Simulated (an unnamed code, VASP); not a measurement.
# InTe in two plane-wave programs, part 2 of 2

Aim: how closely do two programs agree when they are given the same cell, functional and k mesh? The cell is taken from a series of VASP runs on this material, whose earlier steps may have relaxed, scaled or displaced it; both programs get it as it stands.

VASP 6.6.1 and the unnamed code.

So far: Starting point; VASP: relaxation of cell and atoms, PBEsol, spin-orbit coupling.

## (3) the unnamed code: relaxation of cell and atoms, PBEsol, spin-orbit coupling

Level of this step: the unnamed code beside VASP: Kohn-Sham DFT, plane waves, PBEsol, spin-orbit coupling (unnamed code).

The unnamed code runs on its fully relativistic PAW (standard-fr) files.

The same cell, functional, mesh and smearing now go to the unnamed code, which takes its cutoff from its data sets.

Input file input.yaml:

```yaml
crystal:
  lattice:
    - [0.0, 3.08, 3.08]
    - [3.08, 0.0, 3.08]
    - [3.08, 3.08, 0.0]
  atoms:
    - { symbol: Te, position: [0.5, 0.5, 0.5] }
    - { symbol: In, position: [0.0, 0.0, 0.0] }
hamiltonian:
  xc: pbesol
  pseudopotentials: { kind: paw_fr }
magnetization:
  noncollinear: true
  spin_orbit: true
kpoints:
  mp_grid: { grid: [6, 6, 6] }
scf:
  occupations: { method: methfessel_paxton, width: 0.1 }
relax:
  f_tol: 0.01
  max_steps: 60
  cell: { stress_tol: 0.05 }
output:
  forces: true
  stress: true
```

Launch:

```sh
$ dft run input.yaml --threads 4 --pin off --max-ram 9216MiB --backend cpu --events-out ev --progress --plain --runs-dir out
```

Numbers of over 12 decimals in the logs are rounded to 6 here.

The program printed:

```text
Engine: dft, aarch64-unknown-linux-gnu
Pseudopotentials: kind: paw_fr
Pseudopotential: Te, paw_fr, valence charge 16, recommended cutoff 420 eV (normal), Te.paw#standard-fr
Pseudopotential: In, paw_fr, valence charge 13, recommended cutoff 420 eV (normal), In.paw#standard-fr
Functional definition: PBEsol
  exchange = pbesol_x
  correlation = pbesol_c
non-collinear run that drives no moment, with spin-orbit: no starting moment large enough to seed its density (crystal.atoms[].spin), no starting occupations that ask for one, no magnetisation constraint and no magnetic field, so the semilocal B_xc is pinned to zero
Crystal: 2 atoms, lattice volume = 58.436 Å³
Basis set: ecut = 420 eV, 1139 PW (Γ), exchange–correlation on 60×60×60 points (8 copies of the dense FFT grid, shifted against one another)
Bands: 38, of which v1, the nominal top of the filled ones, is band 29 counted from 1 (28 counted from 0)
Symmetry: 48 space group operations + 48 with time reversal
Magnetic group: BNS 225.117 (UNI 1619), of the structure as read, at distance tolerance 3.9e-5 Å
k-points: 16 of 216
Projection manifold: j_resolved (fully-relativistic pseudo-atomic orbitals)
Non-local potential: Te, projectors of the file, l = 0: 2, l = 1: 4, l = 2: 4, l = 3: 4
Non-local potential: In, projectors of the file, l = 0: 2, l = 1: 4, l = 2: 4, l = 3: 4
PAW form: soft (Blöchl's): semilocal exchange-correlation on the pseudo side does not see the compensation charge
PAW frozen core: Te, regenerated for the run's functional, and the local potential with it (the file was generated under x = pbe(κ = 0.804, μ = 0.219515), c = pbe(β = 0.066725))
PAW frozen core: In, regenerated for the run's functional, and the local potential with it (the file was generated under x = pbe(κ = 0.804, μ = 0.219515), c = pbe(β = 0.066725))
PAW one-centre angular grid: Te, 590 points (default); XC on 64 Gauss nodes
PAW one-centre angular grid: In, 590 points (default); XC on 64 Gauss nodes
Initial density: superposition of atomic densities (chi_scale 0.1, normalization cell, long waves kept (reshape's long-wave potential 0.00 eV rms))
Initial wavefunctions: pseudopotential atomic-orbital guess
Functional: x = pbesol(κ = 0.804, μ = 0.123457), c = pbesol(β = 0.046)
SCF iter   1: F=—  HF=-12432.004439 eV  |F-HF|=—  |Δ(HF+E_count)|=         —  Δρ=1.67e-2  dr2=1.26e-1  dr2_m=0.00e0 (ungated)  ethr=3.10e-3  |M|=0.00e0 ∫|m|=0.00e0 μB  |m|>n=0.0e0 m-floor=0.0e0 τ_xc=0.0e0  β_m=0.30  ⟨swp⟩=10.4  Hψ=1728  notcnv=0
preconditioner: auto → Kerker (q_TF=auto, 2.428 Å⁻¹)  [metal: Δε(μ)=0.023 eV  Ē_g=14.335 eV  σ=0.100 eV  W_gap=0.19  n_scr=14 (ndim 8)  ℏωp=21.2 eV  f_vac=0.000  D(μ)=4.60/eV (n_scr^D=58)]
spin=Noncollinear: Kerker preconditioning applied to the charge; magnetization (m_x, m_y, m_z) channels mix plain (no charge-response kernel on spin).
SCF iter   2: F=—  HF=-12431.986448 eV  |F-HF|=—  |Δ(HF+E_count)|=   1.80e-2  S|Δr|=    0.00e0  Δρ=1.21e-2  dr2=6.76e-2  dr2_m=0.00e0 (ungated)  ethr=4.36e-4  |M|=0.00e0 ∫|m|=0.00e0 μB  |m|>n=0.0e0 m-floor=0.0e0 τ_xc=0.0e0  β_m=0.65  ⟨swp⟩=1.2  Hψ=372  notcnv=0  defer=2
SCF iter   3: F=—  HF=-12431.970034 eV  |F-HF|=—  |Δ(HF+E_count)|=   1.64e-2  S|Δr|=    0.00e0  Δρ=3.07e-3  dr2=4.42e-3  dr2_m=0.00e0 (ungated)  ethr=2.33e-4  |M|=0.00e0 ∫|m|=0.00e0 μB  |m|>n=0.0e0 m-floor=0.0e0 τ_xc=0.0e0  β_m=0.68  ⟨swp⟩=2.0  Hψ=563  notcnv=0  defer=2
SCF iter   4: F=—  HF=-12431.969181 eV  |F-HF|=—  |Δ(HF+E_count)|=   8.53e-4  S|Δr|=    0.00e0  Δρ=1.05e-3  dr2=8.47e-4  dr2_m=0.00e0 (ungated)  ethr=1.52e-5  |M|=0.00e0 ∫|m|=0.00e0 μB  |m|>n=0.0e0 m-floor=0.0e0 τ_xc=0.0e0  β_m=0.81  ⟨swp⟩=2.0  Hψ=365  notcnv=0  defer=2
SCF iter   5: F=—  HF=-12431.969317 eV  |F-HF|=—  |Δ(HF+E_count)|=   1.37e-4  S|Δr|=    0.00e0  Δρ=3.88e-4  dr2=1.46e-4  dr2_m=0.00e0 (ungated)  ethr=2.92e-6  |M|=0.00e0 ∫|m|=0.00e0 μB  |m|>n=0.0e0 m-floor=0.0e0 τ_xc=0.0e0  β_m=0.90  ⟨swp⟩=2.0  Hψ=436  notcnv=0  defer=2
SCF iter   6: F=—  HF=-12431.969364 eV  |F-HF|=—  |Δ(HF+E_count)|=   4.66e-5  S|Δr|=    0.00e0  Δρ=7.17e-5  dr2=3.25e-6  dr2_m=0.00e0 (ungated)  ethr=5.03e-7  |M|=0.00e0 ∫|m|=0.00e0 μB  |m|>n=0.0e0 m-floor=0.0e0 τ_xc=0.0e0  β_m=0.95  ⟨swp⟩=2.0  Hψ=356  notcnv=0  defer=2
SCF iter   7: F=—  HF=-12431.969361 eV  |F-HF|=—  |Δ(HF+E_count)|=   2.74e-6  S|Δr|=    0.00e0  Δρ=2.98e-5  dr2=5.25e-7  dr2_m=0.00e0 (ungated)  ethr=1.12e-8  |M|=0.00e0 ∫|m|=0.00e0 μB  |m|>n=0.0e0 m-floor=0.0e0 τ_xc=0.0e0  β_m=0.98  ⟨swp⟩=2.0  Hψ=469  notcnv=0  defer=2
SCF iter   8: F=-12431.969361 eV  HF=-12431.969361 eV  |F-HF|=2.23e-8  |Δ(HF+E_count)|=   1.08e-7  S|Δr|=    0.00e0  Δρ=5.64e-6  dr2=2.78e-8  dr2_m=0.00e0 (ungated)  ethr=3.45e-10  |M|=0.00e0 ∫|m|=0.00e0 μB  |m|>n=0.0e0 m-floor=0.0e0 τ_xc=0.0e0  ⟨swp⟩=4.8  Hψ=1017  notcnv=0
SCF 1 converged in 8 iterations: F = -12431.969361 eV  dr2 = 2.78e-8
  greatest PAW one-centre occupation: 0.998 electrons in one spin orbital (limit 2), on the Te atom at site 0 (counted from 0), in its partial waves of l = 2
relax step   1: F+E_penalty+E_count = -12431.96936111 eV  Δ(F+E_penalty+E_count) = +0.000e0 eV  max|allowed force component| = 1.570e-29 eV/Å  Δτ_max = 0.0000 Å  P = +0.153 GPa  Ω = 58.436 Å³  (8 SCF iters, dr2 threshold 1.00e-7 eV, accepted)
[...]
relax step   2: F+E_penalty+E_count = -12431.96938504 eV  Δ(F+E_penalty+E_count) = -2.393e-5 eV  max|allowed force component| = 5.604e-30 eV/Å  Δτ_max = 0.0000 Å  P = -0.053 GPa  Ω = 58.692 Å³  energy of the carried Pulay correction = -5.512e-5 eV  (4 SCF iters, dr2 threshold 5.88e-8 eV, accepted)
[...]
relax step   3: F+E_penalty+E_count = -12431.96941045 eV  Δ(F+E_penalty+E_count) = -2.541e-5 eV  max|allowed force component| = 8.875e-30 eV/Å  Δτ_max = 0.0000 Å  P = -0.000 GPa  Ω = 58.626 Å³  energy of the carried Pulay correction = -4.086e-5 eV  (3 SCF iters, dr2 threshold 7.15e-9 eV, accepted)
[...]
relax step   4: F+E_penalty+E_count = -12431.96945443 eV  Δ(F+E_penalty+E_count) = -4.398e-5 eV  max|allowed force component| = 4.980e-30 eV/Å  Δτ_max = 0.0000 Å  P = -0.000 GPa  Ω = 58.626 Å³  stress off target by 3.48e-4 GPa  SCF on the basis re-selected at this cell (its energy is not comparable with the rows above)  (6 SCF iters)
basis re-selected at this cell: Δ(F+E_penalty+E_count) = -4.398e-5 eV, ΔP = -0.000 GPa vs the last step (what re-selecting the basis moved, of the pressure what is left beyond the Pulay correction that the steps carried, after the strain that the cell walked since its last selection, with what the two solves' SCF thresholds leave and, on support functions, any second-order correction that the steps lacked; it is no m [...]
SCF converged after 6 iterations
Stability not checked: this state was not tested for a lower state beside it, because cold or Methfessel-Paxton smearing, or corrected tetrahedra, fill the levels in a way that the test cannot read (fill_not_monotonic; see scf.lower_state_search)
Magnetization: |M| = 0.0000 μB,  M = (+0.0000, +0.0000, +0.0000) μB
Absolute magnetization: 0.0000 μB (∫|m|)
  site 0: m = (+0.0000, +0.0000, +0.0000) μB, |m| = 0.0000 μB  (R = 1.27 Å)
  site 1: m = (+0.0000, +0.0000, +0.0000) μB, |m| = 0.0000 μB  (R = 1.27 Å)
Free energy (F): -12431.969454 eV
Harris-Foulkes:  -12431.969454 eV  (|F-HF|=9.09e-12)
Internal energy: -12431.964507 eV  (E = F + TS)
E sigma→0 (E₀):  -12431.968217 eV
Entropy (-TS):   -0.004948 eV (-2.474 meV/atom)
Fermi energy:    9.506867 eV
--- Per-component energies (eV) ---
  E_band       = -280.673339
  E_kinetic    = 423.551929
  E_local      = -2326.120554  (includes V_loc(G=0)·N_el)
  E_nonlocal   = 60.860673
  E_hartree    = 1223.365851
  E_xc         = -337.683385
  E_vxc        = -204.872892  (∫ρ·V_xc dr)
  E_paw        = -8672.241382  (= ΣΔE_a)
  E_vpaw       = -680.824103  (= ΣTr[D̂ρ^β])
  E_aug_tail   = -0.000126  (compensation charges beyond the density's cutoff)
  E_ewald      = -2804.314977
  E_core_change = 0.617463  (= ΣΔE_core)
  E_smearing   = -0.004948  (= −TS)
  E_closure    = 0.000000  (closes the sum)
  Σ components = -12431.969454   (vs F -12431.969454, Δ=0.00e0)
--- Forces (eV/Å), atoms counted from 1 ---
  atom   1  Te     0.00000000    -0.00000000     0.00000000
  atom   2  In    -0.00000000     0.00000000     0.00000000
  max |Σ_I F_I| component: 1.02e-29 eV/Å
--- Stress (GPa, compression-positive) ---
       -0.000348      -0.000000      -0.000000
       -0.000000      -0.000348      -0.000000
       -0.000000      -0.000000      -0.000348
  P = ⅓ Tr σ = -0.0003 GPa (-0.003 kbar)
--- Relaxed structure (3 steps of the walk, 3 accepted, 1 SCFs on fresh bases) ---
  F+E_penalty+E_count = -12431.96945443 eV   max|allowed force component| = 4.980e-30 eV/Å   (the final SCF, on the basis selected at the relaxed cell)
  cell:  # Å, volume = 58.6256 Å³
    - [0, 3.083323, 3.083323]
    - [3.083323, 0, 3.083323]
    - [3.083323, 3.083323, 0]
  atoms:
    - { symbol: Te, position: [0.5, 0.5, 0.5] }
    - { symbol: In, position: [0, 0, 0] }
```

The job ended after 4.7 s (4 threads of Arm Neoverse V2, shared host; peak memory 0.58 GiB; 17 s of CPU time).

## (4) Comparison

Known differences besides the potentials themselves: spin-orbit coupling enters by fully relativistic files in the unnamed code and inside the spheres in VASP; both relaxations stop at a tolerance, which leaves soft axes loose, and VASP keeps its plane-wave basis; the data sets hold 29 valence electrons in the unnamed code (fully relativistic PAW (standard-fr) files) and 19 in VASP; the cutoff is 420 eV in the unnamed code and 450 eV in VASP; the unnamed code makes its cores anew for this functional, VASP keeps those of its PBE data sets; the unnamed code adds a Pulay correction to the stress that steers its cell, VASP none. Total energies have different zeros and are not compared.

Compared:

```
                                         quantity  unnamed  VASP  difference
                                      volume (Å³)   58.63  58.75     -0.22 %
edge a after relaxation, in the typed setting (Å)   4.361  4.364     -0.07 %
```

The walks stopped with 0.00 GPa left in the unnamed code and -0.03 GPa in VASP; each walk ends within a tolerance, so the volume difference is uncertain by about these residues over the bulk modulus, most in soft cells.

## (5) Outcome

| Property | Result |
| --- | --- |
| difference in volume (relaxation of cell and atoms, PBEsol, spin-orbit coupling) | -0.22 % |

**Reading.** The difference in volume is -0.22 % (relaxation of cell and atoms, PBEsol, spin-orbit coupling), within the 1.2 % picked in this series as the mark of a large difference, as far as the stopping tolerances let one tell. How closely two codes agree says nothing of how well the functional describes the real material.

[Lines on the potential files, build, host, timing and source positions are cut from VASP's logs without a mark.]

[Logs are printed without paths, hosts, clocks, repeated set-up lines and the standing remarks that a program may print on its own settings, such as how far it seeks lower states.]

[Hosts, paths, dates, database ids (printed as entryN), source tags and the programs' standing remarks are cut or masked in the printed files.]
